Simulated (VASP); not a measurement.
# LaAgSb2 (P4/nmm) in VASP: single point with PBEsol

Aim: the single point of LaAgSb2 with PBEsol.

Program: VASP 6.6.1. These are calculated values, not measurements. Logs are shortened: lines on timing, memory, paths and dates and some standing lists are left out, and cuts for length are marked.

**1. The cell of the first run**

It takes space group P4/nmm (No. 129, tetragonal). Conventional cell: a = 4.477 Å, b = 4.477 Å, c = 11.214 Å, α = 90.00°, β = 90.00°, γ = 90.00°. La (site symmetry 4mm) has 8 Sb at 3.34 to 3.51 Å and 4 Ag at 3.67 Å and 4 La at 4.48 Å within 4.5 Å. Within 3.8 Å of Ag (site symmetry -4m2) lie 4 Sb at 2.90 Å and 4 Ag at 3.17 Å and 4 La at 3.67 Å. Sb (site symmetry 4mm) has 4 Ag at 2.90 Å and 4 La at 3.34 Å within 3.8 Å. Sb (site symmetry -4m2) has 4 Sb at 3.17 Å and 4 La at 3.51 Å within 4.2 Å.

**2. Single point, PBEsol (28.10 Å³/atom)**

INCAR reads:

```
PREC = Accurate
ENCUT = 520
EDIFF = 1E-7
ISMEAR = 0
SIGMA = 0.1
LREAL = F
LASPH = T
NELM = 60
ALGO = Normal
ISIF = 2
LWAVE = F
LCHARG = F
GGA = PS
NBANDS = 42
```

KPOINTS reads:

```
regular mesh
0
Gamma
  8 8 4
```

POSCAR reads:

```
LaAgSb2
1.0
    4.4771084104      0.0000000000      0.0000000000
    0.0000000000      4.4771084104      0.0000000000
    0.0000000000      0.0000000000     11.2137175318
La Ag Sb
2 2 4
Direct
    0.0000000000      0.5000000000      0.2589743903
    0.5000000000      0.0000000000      0.7410256097
    0.0000000000      0.0000000000      0.0000000000
    0.5000000000      0.5000000000      0.0000000000
    0.0000000000      0.5000000000      0.8358304195
    0.5000000000      0.0000000000      0.1641695805
    0.0000000000      0.0000000000      0.5000000000
    0.5000000000      0.5000000000      0.5000000000
```

Potentials or basis: VASP PAW PBE potentials, release 64 (La, Ag, Sb).

Run with:

```console
$ cat potpaw_PBE.64/La/POTCAR potpaw_PBE.64/Ag/POTCAR potpaw_PBE.64/Sb/POTCAR > POTCAR
$ mpirun -np 1 vasp_std > vasp.out
```

OUTCAR:

```text
PREC = Accurate
   ENCUT = 520
   EDIFF = 1E-7
   ISMEAR = 0
   LREAL = F
   LASPH = T
   NELM = 60
   ISIF = 2
   GGA = PS

 ion  position               nearest neighbor table
   1  0.000  0.500  0.259-   6 3.34   6 3.34   6 3.34   6 3.34   7 3.51   8 3.51   8 3.51   7 3.51

   2  0.500  0.000  0.741-   5 3.34   5 3.34   5 3.34   5 3.34   8 3.51   8 3.51   7 3.51   7 3.51

   3  0.000  0.000  0.000-   5 2.90   6 2.90   5 2.90   6 2.90   4 3.17   4 3.17   4 3.17   4 3.17

   4  0.500  0.500  0.000-   5 2.90   6 2.90   6 2.90   5 2.90   3 3.17   3 3.17   3 3.17   3 3.17

   5  0.000  0.500  0.836-   3 2.90   4 2.90   3 2.90   4 2.90   2 3.34   2 3.34   2 3.34   2 3.34

   6  0.500  0.000  0.164-   3 2.90   4 2.90   4 2.90   3 2.90   1 3.34   1 3.34   1 3.34   1 3.34

   7  0.000  0.000  0.500-   8 3.17   8 3.17   8 3.17   8 3.17   2 3.51   2 3.51   1 3.51   1 3.51

   8  0.500  0.500  0.500-   7 3.17   7 3.17   7 3.17   7 3.17   2 3.51   1 3.51   1 3.51   2 3.51

  LATTYP: Found a simple tetragonal cell.
 ALAT       =     4.4771084104
 C/A-ratio  =     2.5046785791

  Lattice vectors:

 A1 = (   4.4771084104,   0.0000000000,   0.0000000000)
 A2 = (   0.0000000000,   4.4771084104,   0.0000000000)
 A3 = (   0.0000000000,   0.0000000000,  11.2137175318)

Analysis of symmetry for initial positions (statically):
=====================================================================
 Subroutine PRICEL returns:
 Original cell was already a primitive cell.

 Routine SETGRP: Setting up the symmetry group for a
 simple tetragonal supercell.

 Subroutine GETGRP returns: Found 16 space group operations
 (whereof  8 operations were pure point group operations)
 out of a pool of 16 trial point group operations.

The static configuration has the point symmetry D_2d.
 The point group associated with its full space group is D_4h.

Analysis of symmetry for dynamics (positions and initial velocities):
=====================================================================
 Subroutine PRICEL returns:
 Original cell was already a primitive cell.

 Routine SETGRP: Setting up the symmetry group for a
 simple tetragonal supercell.

 Subroutine GETGRP returns: Found 16 space group operations
 (whereof  8 operations were pure point group operations)
 out of a pool of 16 trial point group operations.

The dynamic configuration has the point symmetry D_2d.
 The point group associated with its full space group is D_4h.

 Subroutine INISYM returns: Found 16 space group operations
 (whereof  8 operations are pure point group operations),
 and found     1 'primitive' translations

----------------------------------------------------------------------------------------

                                     Primitive cell

  volume of cell :     224.7734

  direct lattice vectors                    reciprocal lattice vectors
     4.477108410  0.000000000  0.000000000     0.223358451  0.000000000  0.000000000
     0.000000000  4.477108410  0.000000000     0.000000000  0.223358451  0.000000000
     0.000000000  0.000000000 11.213717532     0.000000000  0.000000000  0.089176493

  length of vectors
     4.477108410  4.477108410 11.213717532     0.223358451  0.223358451  0.089176493

  position of ions in fractional coordinates (direct lattice)
     0.000000000  0.500000000  0.258974390
     0.500000000  0.000000000  0.741025610
     0.000000000  0.000000000  0.000000000
     0.500000000  0.500000000  0.000000000
     0.000000000  0.500000000  0.835830419
     0.500000000  0.000000000  0.164169581
     0.000000000  0.000000000  0.500000000
     0.500000000  0.500000000  0.500000000

  ion indices of the primitive-cell ions
   primitive index   ion index
                 1           1
                 2           2
                 3           3
                 4           4
                 5           5
                 6           6
                 7           7
                 8           8

----------------------------------------------------------------------------------------

 KPOINTS: regular mesh

Automatic generation of k-mesh.
 Grid dimensions read from file:
 generate k-points for:    8    8    4

 Generating k-lattice:

  Cartesian coordinates                     Fractional coordinates (reciprocal lattice)
     0.027919806  0.000000000  0.000000000     0.125000000  0.000000000  0.000000000
     0.000000000  0.027919806  0.000000000     0.000000000  0.125000000  0.000000000
     0.000000000  0.000000000  0.022294123     0.000000000  0.000000000  0.250000000

  Length of vectors
     0.027919806  0.027919806  0.022294123

  Shift w.r.t. Gamma in fractional coordinates (k-lattice)
     0.000000000  0.000000000  0.000000000

 Subroutine IBZKPT returns following result:
 ===========================================

 Found     45 irreducible k-points:

 Following reciprocal coordinates:
            Coordinates               Weight
  0.000000  0.000000  0.000000      1.000000
  0.125000  0.000000  0.000000      4.000000
  0.250000  0.000000  0.000000      4.000000
  0.375000  0.000000  0.000000      4.000000
  0.500000  0.000000  0.000000      2.000000
  0.125000  0.125000  0.000000      4.000000
[... 16 lines left out ...]
  0.375000  0.125000  0.250000     16.000000
  0.500000  0.125000  0.250000      8.000000
 [... further k-points ...]
   k-points           NKPTS =     45   k-points in BZ     NKDIM =     45   number of bands    NBANDS=     42
   number of dos      NEDOS =    301   number of ions     NIONS =      8
   total plane-waves  NPLWV = 108864
   dimension x,y,z NGX =    36 NGY =   36 NGZ =   84
   dimension x,y,z NGXF=    72 NGYF=   72 NGZF=  168
   ions per type =               2   2   4
   NGX,Y,Z   is equivalent  to a cutoff of  13.37, 13.37, 12.45 a.u.
   NGXF,Y,Z  is equivalent  to a cutoff of  26.74, 26.74, 24.91 a.u.
 SYSTEM =  unknown system
   PREC   = accura    normal or accurate (medium, high low for compatibility)
   ISTART =      0    job   : 0-new  1-cont  2-samecut
   ICHARG =      2    charge: 1-file 2-atom 10-const
   ISPIN  =      1    spin polarized calculation?
   LNONCOLLINEAR =      F non collinear calculations
   LSORBIT =      F    spin-orbit coupling
   LASPH  =      T    aspherical Exc in radial PAW
   ENCUT  =  520.0 eV  38.22 Ry    6.18 a.u.   8.32  8.32 20.85*2*pi/ulx,y,z
   NELM   =     60;   NELMIN=  2; NELMDL= -5     # of ELM steps
   EDIFF  = 0.1E-06   stopping-criterion for ELM
   LREAL  =      F    real-space projection
   EDIFFG = 0.1E-05   stopping-criterion for IOM
   NSW    =      0    number of steps for IOM
   IBRION =     -1    ionic relax: 0-MD 1-quasi-New 2-CG
   NFREE  =      0    steps in history (QN), initial steepest desc. (CG)
   ISIF   =      2    stress and relaxation
   ISYM   =      2    0-nonsym 1-usesym 2-fastsym
   POTIM  = 0.5000    time-step for ionic-motion
   TEBEG  =    0.0;   TEEND  =   0.0 temperature during run
   PSTRESS=    0.0 pullay stress
   NELECT =      64.0000    total number of electrons
   NUPDOWN=      -1.0000    fix difference up-down
   EMIN   =  10.00;   EMAX   =-10.00  energy-range for DOS
   EFERMI =   0.00;   METHOD = LEGACY
   ISMEAR =     0;   SIGMA  =   0.10  broadening in eV -4-tet -1-fermi 0-gaus
   EFERMI_NEDOS =   21; number of points for ismear=-14 and -15
   IALGO  =     38    algorithm
   IMIX   =      4    mixing-type and parameters
     AMIX     =   0.40;   BMIX     =  1.00
     AMIX_MAG =   1.60;   BMIX_MAG =  1.00
  volume/ion in A,a.u.               =      28.10       189.61
  Fermi-wavevector in a.u.,A,eV,Ry     =   1.077010  2.035254 15.782096  1.159951
  Thomas-Fermi vector in A             =   2.212910
   LORBIT       =      0    0 simple, 1 ext, 2 COOP (PROOUT), +10 PAW based schemes
   GGA     = PS    functional components
   LHFCALC =     F    Hartree Fock is set to
   AEXX    =    0.0000 exact exchange contribution
   IVDW    =     0    specifies the selected vdW correction
   LEPSILON=     F    determine dielectric tensor
   LRPA    =     F    only Hartree local field effects (RPA)
 non-spin polarized calculation
 Gauss-broadening in eV      SIGMA  =   0.10
  energy-cutoff  :      520.00
  volume of cell :      224.77
 maximum number of plane-waves:      6109
 NGX is ok and might be reduce to    36
   NGX = 17   NGY = 17   NGZ = 41

 number of electron      63.9999999 magnetization

 Free energy of the ion-electron system (eV)
  ---------------------------------------------------
  ext. energy  EPLUGINS =         0.00000000
  ---------------------------------------------------
  free energy    TOTEN  =       -41.38535724 eV

  energy without entropy =      -41.37709225  energy(sigma->0) =      -41.38122474

 E-fermi :   7.3146     XC(G=0): -10.1789

 val. band max:        7.2808914473   @ k =   0.2500   0.1250   0.5000
 cond. band min:       7.3600821856   @ k =   0.5000   0.0000   0.5000
 fundamental gap:      0.0791907384
 Fermi energy:         7.3146111000

 k-point     1 :       0.0000    0.0000    0.0000
  band No.  band energies     occupation
      1     -25.4550      2.00000
      2     -25.4546      2.00000
      3      -9.2689      2.00000
      4      -9.2156      2.00000
      5      -9.0889      2.00000
      6      -9.0889      2.00000
[... 34 lines left out ...]
     41       9.3037      0.00000
     42       9.3098      0.00000

 k-point     2 :       0.1250    0.0000    0.0000
  band No.  band energies     occupation
      1     -25.4537      2.00000
      2     -25.4534      2.00000
      3      -9.2608      2.00000
      4      -9.2123      2.00000
      5      -9.1215      2.00000
      6      -9.1208      2.00000
[... 979 lines left out ...]
     41       9.2966      0.00000
     42       9.3573      0.00000

 k-point    24 :       0.5000    0.1250    0.2500
  band No.  band energies     occupation
      1     -25.4454      2.00000
      2     -25.4454      2.00000
      3      -9.2998      2.00000
      4      -9.2998      2.00000
      5      -9.1960      2.00000
      6      -9.1960      2.00000
[... 34 lines left out ...]
     41       9.3084      0.00000
     42       9.3642      0.00000

 [... further k-points ...]

------------------------ aborting loop because EDIFF is reached ----------------------------------------

  FORCE on cell =-STRESS in cart. coord.  units (eV):
  Direction    XX          YY          ZZ          XY          YZ          ZX
  --------------------------------------------------------------------------------------
  -------------------------------------------------------------------------------------
  Total       -7.5200837     -7.5200837     -7.5031190      0.0000000      0.0000000     -0.0000000
  in kB      -53.6029168    -53.6029168    -53.4819930      0.0000000      0.0000000     -0.0000000
  external PRESSURE =     -53.5626088 kB  Pullay stress =       0.0000000 kB

 VOLUME and BASIS-vectors are now :
 -----------------------------------------------------------------------------
  energy-cutoff  :      520.00
  volume of cell :      224.77
      direct lattice vectors                 reciprocal lattice vectors
     4.477108410  0.000000000  0.000000000     0.223358451  0.000000000  0.000000000
     0.000000000  4.477108410  0.000000000     0.000000000  0.223358451  0.000000000
     0.000000000  0.000000000 11.213717532     0.000000000  0.000000000  0.089176493

 POSITION                                       TOTAL-FORCE (eV/Angst)
 -----------------------------------------------------------------------------------
      0.00000      2.23855      2.90407         0.000000      0.000000      0.009998
      2.23855      0.00000      8.30965         0.000000     -0.000000     -0.009998
      0.00000      0.00000      0.00000         0.000000     -0.000000      0.000000
      2.23855      2.23855      0.00000         0.000000      0.000000      0.000000
      0.00000      2.23855      9.37277         0.000000     -0.000000     -0.002490
      2.23855      0.00000      1.84095         0.000000      0.000000      0.002490
      0.00000      0.00000      5.60686         0.000000     -0.000000      0.000000
      2.23855      2.23855      5.60686         0.000000      0.000000      0.000000
 -----------------------------------------------------------------------------------
    total drift:                                0.000000      0.000000     -0.000000

  FREE ENERGIE OF THE ION-ELECTRON SYSTEM (eV)
  ---------------------------------------------------
  free  energy   TOTEN  =       -41.3853572354 eV

  energy  without entropy=      -41.3770922522  energy(sigma->0) =      -41.38122474
```

Run time: 4.9 min. Hardware: 1 thread of Intel Xeon Platinum 8559C (Emerald Rapids), shared host; peak memory 0.61 GiB.

What came out:

| Item | Value |
| --- | --- |
| Free energy | -41.3854 eV |
| Pressure | -5.4 GPa |
| Largest force | 0.010 eV/Å |
| Band gap on the k mesh | zero (bands 32 and 33 overlap by 0.74 eV) |

Forces in eV/Å, atoms in the order of the input:
```
La   0.000  0.000  0.010
La   0.000  0.000 -0.010
Ag   0.000  0.000  0.000
Ag   0.000  0.000  0.000
Sb   0.000  0.000 -0.002
Sb   0.000  0.000  0.002
Sb   0.000  0.000  0.000
Sb   0.000  0.000  0.000
```

Caveat: the cell stands under tension; the PAW data sets were made with another functional, which shifts forces and pressure a little; spin-orbit coupling is left out, which moves the levels of the heavy elements.
